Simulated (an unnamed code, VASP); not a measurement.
## ZrAs2 in two plane-wave programs

Wanted: the spread between two codes on one cell, functional and k mesh. The cell is taken from a series of runs on this material, whose earlier steps may have relaxed, scaled, displaced or heated it; both programs get it as it stands.

Main program and level: unnamed code; plane waves, with VASP 6.6.1 beside it; PBEsol.

## (1) Starting point

The structure is orthorhombic, space group Pnma (No. 62). Conventional cell: a = 6.756 Å, b = 3.669 Å, c = 9.004 Å, α = 90.00°, β = 90.00°, γ = 90.00°. Zr has 9 As at 2.75 to 2.95 Å nearest. Nearest to As lie 5 Zr at 2.79 to 2.95 Å and 2 As at 2.87 Å. Nearest to As lie 4 As at 2.57 to 2.87 Å and 4 Zr at 2.75 to 2.86 Å. Farther neighbours are not listed.

## (2) the unnamed code: relaxation of cell and atoms, PBEsol

The unnamed code runs on its default PAW (the set named soft_2) files.

The relaxed volume is the usual yardstick between codes: in a stiff, nearly cubic crystal its relative difference is about their pressure difference at one cell divided by the bulk modulus.

input.yaml

```yaml
crystal:
  lattice:
    - [6.7561888633, 0.0, 0.0]
    - [0.0, 3.669270289, 0.0]
    - [0.0, 0.0, 9.0036509829]
  atoms:
    - { symbol: Zr, position: [0.7711459825, 0.75, 0.8373971395] }
    - { symbol: Zr, position: [0.2288540175, 0.25, 0.1626028605] }
    - { symbol: Zr, position: [0.7288540175, 0.25, 0.3373971395] }
    - { symbol: Zr, position: [0.2711459825, 0.75, 0.6626028605] }
    - { symbol: As, position: [0.9178406759, 0.75, 0.1461972049] }
    - { symbol: As, position: [0.0821593241, 0.25, 0.8538027951] }
    - { symbol: As, position: [0.5821593241, 0.25, 0.6461972049] }
    - { symbol: As, position: [0.4178406759, 0.75, 0.3538027951] }
    - { symbol: As, position: [0.8791658827, 0.75, 0.5424624016] }
    - { symbol: As, position: [0.1208341173, 0.25, 0.4575375984] }
    - { symbol: As, position: [0.6208341173, 0.25, 0.0424624016] }
    - { symbol: As, position: [0.3791658827, 0.75, 0.9575375984] }
kpoints:
  mp_grid: { grid: [4, 8, 4] }
hamiltonian:
  xc: pbesol
scf:
  occupations: { method: methfessel_paxton, width: 0.15 }
output:
  forces: true
  stress: true
  eigenvalues: true
relax:
  adjacent_minimum: "off"
  f_tol: 0.001
  max_steps: 60
  cell: { stress_tol: 0.01 }
```

Started as:

```
> dft run input.yaml --threads 16 --pin off --max-ram 61440MiB --backend cuda --events-out ev --progress --plain --runs-dir out
```

Numbers of over 12 decimals in the logs are rounded to 6 here.

What it wrote:

```text
Engine: dft, aarch64-unknown-linux-gnu
Pseudopotentials: kind: paw
Pseudopotential: Zr, paw, valence charge 12, recommended cutoff 420 eV (normal), Zr.paw
Pseudopotential: As, paw, valence charge 15, recommended cutoff 420 eV (normal), As.paw
Functional definition: PBEsol
  exchange = pbesol_x
  correlation = pbesol_c
concurrent solve slots: 15 of 16 are kept, ahead of what memory takes: no pass of the eigensolver takes more rounds on 15
device memory: the entry about to start is reckoned to put 17.0 GiB on a device that reports 182.5 GiB free
GPU FFT provider: cuFFT
GPU libraries: cuBLAS 13.8.1, cuFFT 12.4.0, cuSOLVER 12.3.2
GPU matrix products: emulated (plane waves: as basis.precision tells), large ones in fixed point in workspaces of 1.00 GiB
Crystal: 12 atoms, lattice volume = 223.203 Å³
Basis set: ecut = 420 eV, 4357 PW (Γ), exchange–correlation on 96×50×128 points (8 copies of the dense FFT grid, shifted against one another)
Bands: 101, of which v1, the nominal top of the filled ones, is band 84 counted from 1 (83 counted from 0)
Symmetry: 8 space group operations
Space group: Pnma (ITA 62), of the structure as read, at distance tolerance 6.1e-5 Å
k-points: 45 of 128
Non-local potential: Zr, projectors of the file, l = 0: 3, l = 1: 2, l = 2: 2, l = 3: 2
Non-local potential: As, projectors of the file, l = 0: 2, l = 1: 2, l = 2: 3, l = 3: 1
PAW form: soft (Blöchl's): semilocal exchange-correlation on the pseudo side does not see the compensation charge
PAW frozen core: Zr, regenerated for the run's functional, and the local potential with it (the file was generated under x = pbe(κ = 0.804, μ = 0.219515), c = pbe(β = 0.066725))
PAW frozen core: As, regenerated for the run's functional, and the local potential with it (the file was generated under x = pbe(κ = 0.804, μ = 0.219515), c = pbe(β = 0.066725))
PAW one-centre angular grid: Zr, 590 points (default); XC on 64 Gauss nodes
PAW one-centre angular grid: As, 590 points (default); XC on 64 Gauss nodes
Initial density: superposition of atomic densities (neutral atoms: chi_scale 0, normalization atom), corrected by the library's trained network
Initial wavefunctions: pseudopotential atomic-orbital guess
GPU buffer pool allocated for 76800 grid points (all kernels)
GPU transforms: local potential and band sums: pruned to the plane-wave sphere, on 45×25×64
Functional: x = pbesol(κ = 0.804, μ = 0.123457), c = pbesol(β = 0.046)
SCF iter   1: F=—  HF=-55029.794183 eV  |F-HF|=—  |Δ(HF+E_count)|=         —  Δρ=4.00e-3  dr2=2.00e-2  ethr=1.77e-3  ⟨swp⟩=5.3  Hψ=16156  notcnv=0
preconditioner: auto → Kerker (q_TF=auto, 2.602 Å⁻¹)  [metal: Δε(μ)=0.015 eV  Ē_g=7.800 eV  σ=0.150 eV  W_gap=0.08  n_scr=64 (ndim 8)  ℏωp=18.6 eV  f_vac=0.000  D(μ)=2.43/eV (n_scr^D=10)]
SCF iter   2: F=—  HF=-55029.793014 eV  |F-HF|=—  |Δ(HF+E_count)|=   1.17e-3  S|Δr|=    0.00e0  Δρ=2.37e-3  dr2=7.99e-3  ethr=1.19e-5  ⟨swp⟩=3.0  Hψ=9063  notcnv=0
SCF iter   3: F=—  HF=-55029.794457 eV  |F-HF|=—  |Δ(HF+E_count)|=   1.44e-3  S|Δr|=    0.00e0  Δρ=4.54e-4  dr2=5.99e-4  ethr=4.76e-6  ⟨swp⟩=2.0  Hψ=5154  notcnv=0
SCF iter   4: F=—  HF=-55029.794459 eV  |F-HF|=—  |Δ(HF+E_count)|=   2.12e-6  S|Δr|=    0.00e0  Δρ=1.42e-4  dr2=6.68e-5  ethr=3.56e-7  ⟨swp⟩=2.2  Hψ=7228  notcnv=0
SCF iter   5: F=—  HF=-55029.794451 eV  |F-HF|=—  |Δ(HF+E_count)|=   7.79e-6  S|Δr|=    0.00e0  Δρ=7.46e-5  dr2=1.44e-5  ethr=3.97e-8  ⟨swp⟩=2.0  Hψ=7730  notcnv=0
SCF iter   6: F=—  HF=-55029.794449 eV  |F-HF|=—  |Δ(HF+E_count)|=   2.08e-6  S|Δr|=    0.00e0  Δρ=1.88e-5  dr2=1.12e-6  ethr=8.57e-9  ⟨swp⟩=2.0  Hψ=7734  notcnv=0
SCF iter   7: F=-55029.794449 eV  HF=-55029.794449 eV  |F-HF|=1.09e-7  |Δ(HF+E_count)|=   1.69e-7  S|Δr|=    0.00e0  Δρ=4.94e-6  dr2=7.09e-8  ethr=5.95e-11  ⟨swp⟩=7.0  Hψ=20751  notcnv=0
SCF 1 converged in 7 iterations: F = -55029.794449 eV  dr2 = 7.09e-8
  greatest PAW one-centre occupation: 0.999 electrons in one spin orbital (limit 2), on the As atom at site 11 (counted from 0), in its partial waves of l = 2
relax step   1: F+E_penalty+E_count = -55029.79444903 eV  Δ(F+E_penalty+E_count) = +0.000e0 eV  max|allowed force component| = 5.415e-3 eV/Å  Δτ_max = 0.0000 Å  P = +0.003 GPa  Ω = 223.203 Å³  (7 SCF iters, dr2 threshold 1.00e-7 eV, accepted)
concurrent solve slots: 15 of 16 are kept, ahead of what memory takes: no pass of the eigensolver takes more rounds on 15
device memory: the entry about to start is reckoned to put 16.6 GiB (of the 17.0 GiB reckoned in all, the device holds 0.4 GiB already) on a device that reports 182.2 GiB free
GPU FFT provider: cuFFT
GPU libraries: cuBLAS 13.8.1, cuFFT 12.4.0, cuSOLVER 12.3.2
GPU matrix products: emulated (plane waves: as basis.precision tells), large ones in fixed point in workspaces of 1.00 GiB
Crystal: 12 atoms, lattice volume = 223.226 Å³
Initial density: handed on by an earlier stage of this run
Initial wavefunctions: those handed on with the density
[...]
SCF 4 converged in 4 iterations: F = -55029.794470 eV  dr2 = 1.10e-12
  greatest PAW one-centre occupation: 0.999 electrons in one spin orbital (limit 2), on the As atom at site 9 (counted from 0), in its partial waves of l = 2
relax step   4: F+E_penalty+E_count = -55029.79447007 eV  Δ(F+E_penalty+E_count) = -5.470e-7 eV  max|allowed force component| = 7.336e-4 eV/Å  Δτ_max = 0.0000 Å  P = -0.002 GPa  Ω = 223.215 Å³  stress off target by 3.18e-3 GPa  SCF on the basis re-selected at this cell (its energy is not comparable with the rows above)  (4 SCF iters)
basis re-selected at this cell: Δ(F+E_penalty+E_count) = -5.470e-7 eV, ΔP = +0.000 GPa vs the last step (what re-selecting the basis moved, of the pressure what is left beyond the Pulay correction that the steps carried, after the strain that the cell walked since its last selection, with what the two solves' SCF thresholds leave and, on support functions, any second-order correction that the steps lacked; it is no m [...]
SCF converged after 4 iterations
Stability not checked: this state was not tested for a lower state beside it, because cold or Methfessel-Paxton smearing, or corrected tetrahedra, fill the levels in a way that the test cannot read (fill_not_monotonic; see scf.lower_state_search)
Free energy (F): -55029.794470 eV
Harris-Foulkes:  -55029.794470 eV  (|F-HF|=0.00e0)
Internal energy: -55029.793298 eV  (E = F + TS)
E sigma→0 (E₀):  -55029.794177 eV
Entropy (-TS):   -0.001172 eV (-0.098 meV/atom)
Fermi energy:    14.547509 eV
Step filling:    the computed levels leave a gap of 0.0230 eV = 0.2 smearing widths at the electron count; against every level under it full and every level over it empty, smearing changes F+E_penalty+E_count by +0.562 meV and its σ→0 estimate by +0.855 meV
--- Per-component energies (eV) ---
  E_band       = -1768.905415
  E_kinetic    = 2173.760389
  E_local      = -14178.649522  (includes V_loc(G=0)·N_el)
  E_nonlocal   = -5020.347656
  E_hartree    = 7574.009792
  E_xc         = -1283.558174
  E_vxc        = -1411.695309  (∫ρ·V_xc dr)
  E_paw        = -25945.776897  (= ΣΔE_a)
  E_vpaw       = 1520.006959  (= ΣTr[D̂ρ^β])
  E_aug_tail   = 0.000153  (compensation charges beyond the density's cutoff)
  E_ewald      = -18357.625695
  E_core_change = 8.394311  (= ΣΔE_core)
  E_smearing   = -0.001172  (= −TS)
  E_closure    = -0.000000  (closes the sum)
  Σ components = -55029.794470   (vs F -55029.794470, Δ=0.00e0)
--- Forces (eV/Å), atoms counted from 1 ---
  atom   1  Zr     0.00016795    -0.00000000    -0.00028200
  atom   2  Zr    -0.00016795     0.00000000     0.00028200
  atom   3  Zr    -0.00016795     0.00000000    -0.00028200
  atom   4  Zr     0.00016795    -0.00000000     0.00028200
  atom   5  As     0.00000704     0.00000000    -0.00023234
  atom   6  As    -0.00000704    -0.00000000     0.00023234
  atom   7  As    -0.00000704    -0.00000000    -0.00023234
  atom   8  As     0.00000704     0.00000000     0.00023234
  atom   9  As     0.00073365     0.00000000     0.00001613
  atom  10  As    -0.00073365    -0.00000000    -0.00001613
  atom  11  As    -0.00073365    -0.00000000     0.00001613
  atom  12  As     0.00073365     0.00000000    -0.00001613
  max |Σ_I F_I| component: 1.73e-18 eV/Å
--- Stress (GPa, compression-positive) ---
       -0.003178      -0.000000       0.000000
       -0.000000      -0.002585      -0.000000
        0.000000      -0.000000       0.000920
  P = ⅓ Tr σ = -0.0016 GPa (-0.016 kbar)
--- Band table (eV; the first three rows and the last of 45) ---
  k-point 0: bands = [... 80 lower, 13.0253, 13.6243, 14.0414, 14.2188, 14.5595, 15.1619, 15.2711, 15.4571, ... 13 higher]
  k-point 1: bands = [... 80 lower, 13.2444, 13.3821, 14.0679, 14.2414, 14.7771, 15.1976, 15.2996, 15.5168, ... 13 higher]
  k-point 2: bands = [... 80 lower, 13.0735, 13.0735, 14.3935, 14.3935, 14.7577, 14.7577, 15.6277, 15.6277, ... 13 higher]
  k-point 44: bands = [... 80 lower, 12.6128, 12.6128, 12.6128, 12.6128, 16.3560, 16.3560, 16.3560, 16.3560, ... 13 higher]
--- Relaxed structure (3 steps of the walk, 2 accepted, 1 SCFs on fresh bases) ---
  F+E_penalty+E_count = -55029.79447007 eV   max|allowed force component| = 7.336e-4 eV/Å   (the final SCF, on the basis selected at the relaxed cell)
  cell:  # Å, volume = 223.2150 Å³
    - [6.757914, 0, 0.0]
    - [0, 3.669165, 0]
    - [0.0, -1.0090831031711937e-19, 9.002092]
  atoms:
    - { symbol: Zr, position: [0.771255, 0.75, 0.837440] }
    - { symbol: Zr, position: [0.228745, 0.25, 0.162560] }
    - { symbol: Zr, position: [0.728745, 0.25, 0.337440] }
    - { symbol: Zr, position: [0.271255, 0.75, 0.662560] }
    - { symbol: As, position: [0.917862, 0.75, 0.146200] }
    - { symbol: As, position: [0.082138, 0.25, 0.853800] }
    - { symbol: As, position: [0.582138, 0.25, 0.646200] }
    - { symbol: As, position: [0.417862, 0.75, 0.353800] }
    - { symbol: As, position: [0.879249, 0.75, 0.542474] }
    - { symbol: As, position: [0.120751, 0.25, 0.457526] }
    - { symbol: As, position: [0.620751, 0.25, 0.042474] }
    - { symbol: As, position: [0.379249, 0.75, 0.957526] }
```

The job ended after 4.8 s (1 × NVIDIA GB200 with 16 threads of Arm Neoverse V2, shared host; peak memory 1.2 GiB).

(Part 1 of 2 ends here.)

[Lines on the potential files, build, host, timing and source positions are cut from VASP's logs without a mark.]

[Logs are printed without paths, hosts, clocks, repeated set-up lines and the standing remarks that a program may print on its own settings, such as how far it seeks lower states.]

[Hosts, paths, dates, database ids (printed as entryN), source tags and the programs' standing remarks are cut or masked in the printed files.]

[VASP runs that did not converge can be left out without a line of their own.]
